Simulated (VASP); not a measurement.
# NbN2 (C2/m) in VASP: notebook

NbN2 is run at these levels: PBE; tasks: single point, relaxation of cell and atoms.

Everything below comes from runs of VASP 6.6.1. Logs are shortened: lines on timing, memory, paths and dates and some standing lists are left out, and cuts for length are marked.

### Step 1. The cell of the first run

It takes space group C2/m (No. 12, monoclinic). Conventional cell: a = 7.313 Å, b = 2.928 Å, c = 6.170 Å, α = 90.00°, β = 118.63°, γ = 90.00°. Nb (site symmetry m) has 8 N at 2.14 to 2.28 Å and 1 Nb at 2.67 Å within 2.8 Å. Within 2.8 Å of N (site symmetry m) lie 5 Nb at 2.14 to 2.27 Å and 7 N at 2.17 to 2.74 Å. N (site symmetry m) has 1 N at 1.34 Å within 1.8 Å.

### Step 2. Single point, PBE

INCAR reads:

```
PREC     = Accurate       # precision mode
ENCUT    = 520            # plane-wave cutoff, eV
EDIFF    = 1E-6           # SCF threshold, eV
ISMEAR   = -1             # smearing method
SIGMA    = 0.05           # smearing width, eV
LREAL    = F              # projectors in reciprocal space
LASPH    = T              # aspherical terms in the spheres
NELM     = 60             # most SCF steps
ALGO     = Normal         # electronic algorithm
ISIF     = 2              # what is computed and relaxed
LWAVE    = F              # write WAVECAR
LCHARG   = F              # write CHGCAR
GGA      = PE             # functional
NBANDS   = 32             # bands
```

KPOINTS reads:

```
regular mesh
0
Gamma
  9 9 4
```

POSCAR reads:

```
NbN2
1.0
    3.6566135091     -1.4641529214      0.0280680643
    3.6566135091      1.4641529214      0.0280680643
   -2.9981275165      0.0000000000      5.3921676581
Nb N
2 4
Direct
    0.8223206344      0.8223206344      0.2868906598
    0.1776793656      0.1776793656      0.7131093402
    0.4153235140      0.4153235140      0.6044902184
    0.5846764860      0.5846764860      0.3955097816
    0.1010484988      0.1010484988      0.0297375216
    0.8989515012      0.8989515012      0.9702624784
```

Potentials or basis: VASP PAW PBE potentials, release 64 (Nb_sv, N).

The run is started by

```sh
$ cat potpaw_PBE.64/Nb_sv/POTCAR potpaw_PBE.64/N/POTCAR > POTCAR
$ mpirun -np 1 vasp_std > vasp.out
```

OUTCAR:

```text
PREC = Accurate
   ENCUT = 520
   EDIFF = 1E-6
   ISMEAR = -1
   LREAL = F
   LASPH = T
   NELM = 60
   ISIF = 2
   GGA = PE

 ion  position               nearest neighbor table
   1  0.822  0.822  0.287-   4 2.14   5 2.20   5 2.20   4 2.25   4 2.25   3 2.27   3 2.27   6 2.28
                             2 2.67
   2  0.178  0.178  0.713-   3 2.14   6 2.20   6 2.20   3 2.25   3 2.25   4 2.27   4 2.27   5 2.28
                             1 2.67
   3  0.415  0.415  0.604-   2 2.14   2 2.25   2 2.25   1 2.27   1 2.27
   4  0.585  0.585  0.396-   1 2.14   1 2.25   1 2.25   2 2.27   2 2.27
   5  0.101  0.101  0.030-   6 1.34   1 2.20   1 2.20   2 2.28
   6  0.899  0.899  0.970-   5 1.34   2 2.20   2 2.20   1 2.28

  LATTYP: Found a base centered monoclinic cell.
 ALAT       =     7.3134424647
 B/A-ratio  =     0.4004004758
 C/A-ratio  =     0.8436003206
 COS(beta)  =    -0.4792271048

  Lattice vectors:

 A1 = (   3.6566135091,  -1.4641529214,   0.0280680643)
 A2 = (   3.6566135091,   1.4641529214,   0.0280680643)
 A3 = (  -2.9981275165,   0.0000000000,   5.3921676581)

Analysis of symmetry for initial positions (statically):
=====================================================================
 Subroutine PRICEL returns:
 Original cell was already a primitive cell.

 Routine SETGRP: Setting up the symmetry group for a
 base centered monoclinic supercell.

 Subroutine GETGRP returns: Found  4 space group operations
 (whereof  4 operations were pure point group operations)
 out of a pool of  4 trial point group operations.

The static configuration has the point symmetry C_2h.

Analysis of symmetry for dynamics (positions and initial velocities):
=====================================================================
 Subroutine PRICEL returns:
 Original cell was already a primitive cell.

 Routine SETGRP: Setting up the symmetry group for a
 base centered monoclinic supercell.

 Subroutine GETGRP returns: Found  4 space group operations
 (whereof  4 operations were pure point group operations)
 out of a pool of  4 trial point group operations.

The dynamic configuration has the point symmetry C_2h.

 Subroutine INISYM returns: Found  4 space group operations
 (whereof  4 operations are pure point group operations),
 and found     1 'primitive' translations

----------------------------------------------------------------------------------------

                                     Primitive cell

  volume of cell :      57.9840

  direct lattice vectors                    reciprocal lattice vectors
     3.656613509 -1.464152921  0.028068064     0.136157428 -0.341494384  0.075705608
     3.656613509  1.464152921  0.028068064     0.136157428  0.341494384  0.075705608
    -2.998127516  0.000000000  5.392167658    -0.001417491  0.000000000  0.184666027

  length of vectors
     3.938953408  3.938953408  6.169622408     0.375351300  0.375351300  0.184671468

  position of ions in fractional coordinates (direct lattice)
     0.822320634  0.822320634  0.286890660
     0.177679366  0.177679366  0.713109340
     0.415323514  0.415323514  0.604490218
     0.584676486  0.584676486  0.395509782
     0.101048499  0.101048499  0.029737522
     0.898951501  0.898951501  0.970262478

  ion indices of the primitive-cell ions
   primitive index   ion index
                 1           1
                 2           2
                 3           3
                 4           4
                 5           5
                 6           6

----------------------------------------------------------------------------------------

 KPOINTS: regular mesh

Automatic generation of k-mesh.
 Grid dimensions read from file:
 generate k-points for:    9    9    4

 Generating k-lattice:

  Cartesian coordinates                     Fractional coordinates (reciprocal lattice)
     0.015128603 -0.037943820  0.008411734     0.111111111 -0.000000000 -0.000000000
     0.015128603  0.037943820  0.008411734    -0.000000000  0.111111111 -0.000000000
    -0.000354373  0.000000000  0.046166507     0.000000000  0.000000000  0.250000000

  Length of vectors
     0.041705700  0.041705700  0.046167867

  Shift w.r.t. Gamma in fractional coordinates (k-lattice)
     0.000000000  0.000000000  0.000000000

 Subroutine IBZKPT returns following result:
 ===========================================

 Found     95 irreducible k-points:

 Following reciprocal coordinates:
            Coordinates               Weight
  0.000000  0.000000  0.000000      1.000000
  0.111111  0.000000 -0.000000      4.000000
  0.222222  0.000000 -0.000000      4.000000
  0.333333  0.000000 -0.000000      4.000000
  0.444444  0.000000 -0.000000      4.000000
  0.111111  0.111111 -0.000000      2.000000
[... 16 lines left out ...]
 -0.333333  0.333333  0.000000      2.000000
  0.444444  0.444444 -0.000000      2.000000
 [... further k-points ...]
   k-points           NKPTS =     95   k-points in BZ     NKDIM =     95   number of bands    NBANDS=     32
   number of dos      NEDOS =    301   number of ions     NIONS =      6
   total plane-waves  NPLWV =  43200
   dimension x,y,z NGX =    30 NGY =   30 NGZ =   48
   dimension x,y,z NGXF=    60 NGYF=   60 NGZF=   96
   ions per type =               2   4
   NGX,Y,Z   is equivalent  to a cutoff of  12.66, 12.66, 12.93 a.u.
   NGXF,Y,Z  is equivalent  to a cutoff of  25.32, 25.32, 25.87 a.u.
 SYSTEM =  unknown system
   PREC   = accura    normal or accurate (medium, high low for compatibility)
   ISTART =      0    job   : 0-new  1-cont  2-samecut
   ICHARG =      2    charge: 1-file 2-atom 10-const
   ISPIN  =      1    spin polarized calculation?
   LNONCOLLINEAR =      F non collinear calculations
   LSORBIT =      F    spin-orbit coupling
   LASPH  =      T    aspherical Exc in radial PAW
   ENCUT  =  520.0 eV  38.22 Ry    6.18 a.u.   7.32  7.32 11.47*2*pi/ulx,y,z
   NELM   =     60;   NELMIN=  2; NELMDL= -5     # of ELM steps
   EDIFF  = 0.1E-05   stopping-criterion for ELM
   LREAL  =      F    real-space projection
   EDIFFG = 0.1E-04   stopping-criterion for IOM
   NSW    =      0    number of steps for IOM
   IBRION =     -1    ionic relax: 0-MD 1-quasi-New 2-CG
   NFREE  =      0    steps in history (QN), initial steepest desc. (CG)
   ISIF   =      2    stress and relaxation
   ISYM   =      2    0-nonsym 1-usesym 2-fastsym
   POTIM  = 0.5000    time-step for ionic-motion
   TEBEG  =    0.0;   TEEND  =   0.0 temperature during run
   PSTRESS=    0.0 pullay stress
   NELECT =      46.0000    total number of electrons
   NUPDOWN=      -1.0000    fix difference up-down
   EMIN   =  10.00;   EMAX   =-10.00  energy-range for DOS
   EFERMI =   0.00;   METHOD = LEGACY
   ISMEAR =    -1;   SIGMA  =   0.05  broadening in eV -4-tet -1-fermi 0-gaus
   EFERMI_NEDOS =   21; number of points for ismear=-14 and -15
   IALGO  =     38    algorithm
   IMIX   =      4    mixing-type and parameters
     AMIX     =   0.40;   BMIX     =  1.00
     AMIX_MAG =   1.60;   BMIX_MAG =  1.00
  volume/ion in A,a.u.               =       9.66        65.22
  Fermi-wavevector in a.u.,A,eV,Ry     =   1.515507  2.863893 31.249337  2.296761
  Thomas-Fermi vector in A             =   2.625022
   LORBIT       =      0    0 simple, 1 ext, 2 COOP (PROOUT), +10 PAW based schemes
   GGA     = PE    functional components
   LHFCALC =     F    Hartree Fock is set to
   AEXX    =    0.0000 exact exchange contribution
   IVDW    =     0    specifies the selected vdW correction
   LEPSILON=     F    determine dielectric tensor
   LRPA    =     F    only Hartree local field effects (RPA)
 non-spin polarized calculation
  energy-cutoff  :      520.00
  volume of cell :       57.98
 maximum number of plane-waves:      1586
 NGX is ok and might be reduce to    30
   NGX = 15   NGY = 15   NGZ = 23

 number of electron      46.0000000 magnetization

 Free energy of the ion-electron system (eV)
  ---------------------------------------------------
  ext. energy  EPLUGINS =         0.00000000
  ---------------------------------------------------
  free energy    TOTEN  =       -56.75460770 eV

  energy without entropy =      -56.74442362  energy(sigma->0) =      -56.74951566

 E-fermi :  10.2479     XC(G=0): -12.9180

 val. band max:       10.2467655259   @ k =   0.4444   0.3333   0.0000
 cond. band min:      10.2676388240   @ k =   0.3333   0.2222   0.5000
 fundamental gap:      0.0208732980
 Fermi energy:        10.2478868587

 k-point     1 :       0.0000    0.0000    0.0000
  band No.  band energies     occupation
      1     -45.0223      2.00000
      2     -44.8869      2.00000
      3     -21.6304      2.00000
      4     -21.0044      2.00000
      5     -20.9843      2.00000
      6     -20.6999      2.00000
[... 24 lines left out ...]
     31      16.2970      0.00000
     32      16.3804      0.00000

 k-point     2 :       0.1111    0.0000   -0.0000
  band No.  band energies     occupation
      1     -45.0109      2.00000
      2     -44.8781      2.00000
      3     -21.6017      2.00000
      4     -21.0141      2.00000
      5     -20.9642      2.00000
      6     -20.8131      2.00000
[... 24 lines left out ...]
     31      16.1879      0.00000
     32      16.5529      0.00000

 k-point     3 :       0.2222    0.0000   -0.0000
  band No.  band energies     occupation
      1     -44.9819      2.00000
      2     -44.8558      2.00000
      3     -21.5284      2.00000
      4     -21.0912      2.00000
      5     -21.0170      2.00000
      6     -20.9630      2.00000
[... 24 lines left out ...]
     31      16.4533      0.00000
     32      16.5545      0.00000

 k-point     4 :       0.3333    0.0000   -0.0000
  band No.  band energies     occupation
      1     -44.9484      2.00000
      2     -44.8304      2.00000
      3     -21.4462      2.00000
      4     -21.3874      2.00000
      5     -21.2257      2.00000
      6     -21.0130      2.00000
[... 24 lines left out ...]
     31      16.2682      0.00000
     32      16.7579      0.00000

 k-point     5 :       0.4444    0.0000   -0.0000
  band No.  band energies     occupation
      1     -44.9263      2.00000
      2     -44.8138      2.00000
      3     -21.5773      2.00000
      4     -21.4051      2.00000
      5     -21.3762      2.00000
      6     -21.0079      2.00000
[... 584 lines left out ...]
     31      14.9831      0.00000
     32      15.6640      0.00000

 k-point    22 :      -0.4444    0.3333    0.0000
  band No.  band energies     occupation
      1     -44.9665      2.00000
      2     -44.8653      2.00000
      3     -21.4860      2.00000
      4     -21.1838      2.00000
      5     -21.1099      2.00000
      6     -20.9507      2.00000
[... 24 lines left out ...]
     31      15.4248      0.00000
     32      15.7362      0.00000

 k-point    23 :      -0.3333    0.3333    0.0000
  band No.  band energies     occupation
      1     -44.9396      2.00000
      2     -44.8358      2.00000
      3     -21.4541      2.00000
      4     -21.3702      2.00000
      5     -21.2163      2.00000
      6     -21.1105      2.00000
[... 24 lines left out ...]
     31      15.6331      0.00000
     32      16.5342      0.00000

 k-point    24 :       0.4444    0.4444   -0.0000
  band No.  band energies     occupation
      1     -44.9999      2.00000
      2     -44.9009      2.00000
      3     -21.5590      2.00000
      4     -21.2632      2.00000
      5     -20.9394      2.00000
      6     -20.7401      2.00000
[... 24 lines left out ...]
     31      15.1916      0.00000
     32      15.3871      0.00000

 [... further k-points ...]

------------------------ aborting loop because EDIFF is reached ----------------------------------------

  FORCE on cell =-STRESS in cart. coord.  units (eV):
  Direction    XX          YY          ZZ          XY          YZ          ZX
  --------------------------------------------------------------------------------------
  -------------------------------------------------------------------------------------
  Total       -0.0626620     -0.1726865     -0.2034584      0.0000000      0.0000000      0.0420313
  in kB       -1.7314343     -4.7715604     -5.6218296      0.0000000      0.0000000      1.1613823
  external PRESSURE =      -4.0416081 kB  Pullay stress =       0.0000000 kB

 VOLUME and BASIS-vectors are now :
 -----------------------------------------------------------------------------
  energy-cutoff  :      520.00
  volume of cell :       57.98
      direct lattice vectors                 reciprocal lattice vectors
     3.656613509 -1.464152921  0.028068064     0.136157428 -0.341494384  0.075705608
     3.656613509  1.464152921  0.028068064     0.136157428  0.341494384  0.075705608
    -2.998127516  0.000000000  5.392167658    -0.001417491  0.000000000  0.184666027

 POSITION                                       TOTAL-FORCE (eV/Angst)
 -----------------------------------------------------------------------------------
      5.15368      0.00000      1.59312        -0.003744      0.000000     -0.010498
     -0.83858      0.00000      3.85518         0.003744      0.000000      0.010498
      1.22502      0.00000      3.28283        -0.002921      0.000000     -0.003525
      3.09008      0.00000      2.16548         0.002921      0.000000      0.003525
      0.64983      0.00000      0.16602         0.098625      0.000000      0.028773
      3.66527      0.00000      5.28228        -0.098625      0.000000     -0.028773
 -----------------------------------------------------------------------------------
    total drift:                               -0.000000     -0.000000      0.000000

  FREE ENERGIE OF THE ION-ELECTRON SYSTEM (eV)
  ---------------------------------------------------
  free  energy   TOTEN  =       -56.7546076956 eV

  energy  without entropy=      -56.7444236162  energy(sigma->0) =      -56.74951566
```

Wall time 3.3 min (1 thread of Intel Xeon Platinum 8488C (Sapphire Rapids), shared host); peak memory 0.29 GiB.

Results:

* Free energy: -56.7546 eV
* Pressure: -0.4 GPa
* Largest force: 0.103 eV/Å
* Band gap on the k mesh: zero (band 23 reaches 10.65 eV, above the bottom of band 24 at 9.73 eV)

Forces on the atoms (eV/Å):
```
Nb  -0.004  0.000 -0.010
Nb   0.004  0.000  0.010
N   -0.003  0.000 -0.004
N    0.003  0.000  0.004
N    0.099  0.000  0.029
N   -0.099  0.000 -0.029
```

Levels at points of the mesh, in eV from the Fermi level:
```tsv
k point	band 21	band 22	band 23	band 24	band 25	band 26
(0.00, 0.00, 0.00)	-1.90	-0.94	-0.93	0.07	1.82	2.56
(0.00, 0.00, 0.50)	-1.75	-1.75	-0.14	-0.08	2.06	3.13
```

### Step 3. Relaxation of cell and atoms, PBE

This run uses another cell than the first one, of 8.38 Å³/atom, 0.867 times its volume.

INCAR reads:

```
SYSTEM = NbN2
PREC = Accurate ; ENCUT = 600
EDIFF = 1E-6 ; ISMEAR = -1
SIGMA = 0.05 ; LREAL = .False.
LASPH = .True. ; NELM = 100
ALGO = Normal ; ISIF = 3
LWAVE = .False. ; LCHARG = .False.
GGA = PE ; IBRION = 2
NSW = 70 ; EDIFFG = -0.02
```

KPOINTS reads:

```
regular mesh
0
Gamma
  9 9 4
  0 0 0
```

POSCAR reads:

```
NbN2
1.0
    3.5762533400     -1.3244711400      0.0000000000
    3.5762533400      1.3244711400      0.0000000000
   -2.9729921400      0.0000000000      5.3092252900
Nb N
2 4
Direct
    0.8434613600      0.8434613600      0.3016329500
    0.1565386400      0.1565386400      0.6983670500
    0.3994804800      0.3994804800      0.5969521400
    0.6005195200      0.6005195200      0.4030478600
    0.1422851100      0.1422851100      0.0302882000
    0.8577148900      0.8577148900      0.9697118000
```

Potentials or basis: VASP PAW PBE potentials, release 64 (Nb_sv, N).

The run is started by

```sh
$ cat potpaw_PBE.64/Nb_sv/POTCAR potpaw_PBE.64/N/POTCAR > POTCAR
$ mpirun -np 1 vasp_std > vasp.out
```

Wall time 36 min (1 thread of Intel Xeon Platinum 8488C (Sapphire Rapids), shared host); peak memory 0.31 GiB.

Results (log left out):

| Quantity | Value |
| --- | --- |
| Free energy | -56.7474 eV |
| Relaxed volume | 9.64 Å³/atom |
| Relaxed cell | a = 3.938 Å, b = 3.938 Å, c = 6.161 Å, α = 116.39°, β = 116.39°, γ = 43.63° |
| Space group after relaxing (to 0.05 Å) | C2/m (No. 12) |
| Energy gained by relaxing | 799.3 meV/atom |
| Ionic steps | 18 |
| Pressure after relaxing | 0.0 GPa |
| Largest force after relaxing | 0.016 eV/Å |
| Band gap on the k mesh | zero (band 23 reaches 10.66 eV, above the bottom of band 24 at 9.74 eV) |

Forces on the atoms (eV/Å):
```
Nb   0.002  0.000 -0.004
Nb  -0.002  0.000  0.004
N    0.007  0.000  0.014
N   -0.007  0.000 -0.014
N   -0.005  0.000  0.004
N    0.005  0.000 -0.004
```

Stress tensor (GPa, compression positive):
```
-0.07  0.00 -0.08
 0.00  0.09  0.00
-0.08  0.00 -0.08
```

Step by step:
| step | energy change (eV) | largest force (eV/Å) | pressure (GPa) | volume (Å³) |
| --- | --- | --- | --- | --- |
| 1 | 0.0000 | 6.0265 | 76.69 | 50.30 |
| 2 | 2.2225 | 1.4836 | -48.47 | 85.03 |
| 3 | -3.2110 | 3.0522 | -14.75 | 62.01 |
| 4 | -3.2673 | 3.2230 | -9.66 | 60.79 |
| 5 | -3.2761 | 3.3326 | -6.28 | 60.05 |
| 6 | -4.5583 | 1.6043 | -9.18 | 59.95 |
| 7 | -4.5766 | 0.8082 | -8.04 | 59.92 |
| 8 | -4.5038 | 4.5910 | 15.21 | 56.14 |
| 9 | -4.6940 | 1.0701 | 1.39 | 58.13 |
| 10 | -4.7403 | 0.9202 | 2.67 | 57.12 |
| 11 | -4.7908 | 0.1972 | 1.64 | 57.55 |
| 12 | -4.7940 | 0.0895 | -1.35 | 58.12 |
| 13 | -4.7946 | 0.0764 | -0.49 | 57.95 |
| 14 | -4.7954 | 0.1106 | 0.08 | 57.87 |
| 15 | -4.7954 | 0.0961 | 0.02 | 57.88 |
| 16 | -4.7958 | 0.0530 | 0.04 | 57.86 |
| 17 | -4.7958 | 0.0450 | 0.04 | 57.86 |
| 18 | -4.7959 | 0.0158 | -0.02 | 57.87 |

Final structure:
```
Nb N
1.0
     3.65544   -1.46329    0.03013
     3.65544    1.46329    0.03013
    -2.99416    0.00000    5.38452
Nb N
2 4
Direct
  0.82227 0.82227 0.28673
  0.17773 0.17773 0.71327
  0.41521 0.41521 0.60432
  0.58479 0.58479 0.39568
  0.10135 0.10135 0.02977
  0.89865 0.89865 0.97023
```

Levels at points of the mesh, in eV from the Fermi level:
| k point | band 19 | band 20 | band 21 | band 22 | band 23 | band 24 | band 25 | band 26 | band 27 |
| --- | --- | --- | --- | --- | --- | --- | --- | --- | --- |
| (0.00, 0.00, 0.00) | -2.98 | -2.30 | -1.89 | -0.95 | -0.94 | 0.09 | 1.82 | 2.57 | 2.74 |
| (0.00, 0.00, 0.50) | -2.69 | -2.50 | -1.75 | -1.75 | -0.15 | -0.07 | 2.07 | 3.13 | 3.50 |

Caveat: the volume moved by over 15 % at a fixed basis, so the end points are rough.
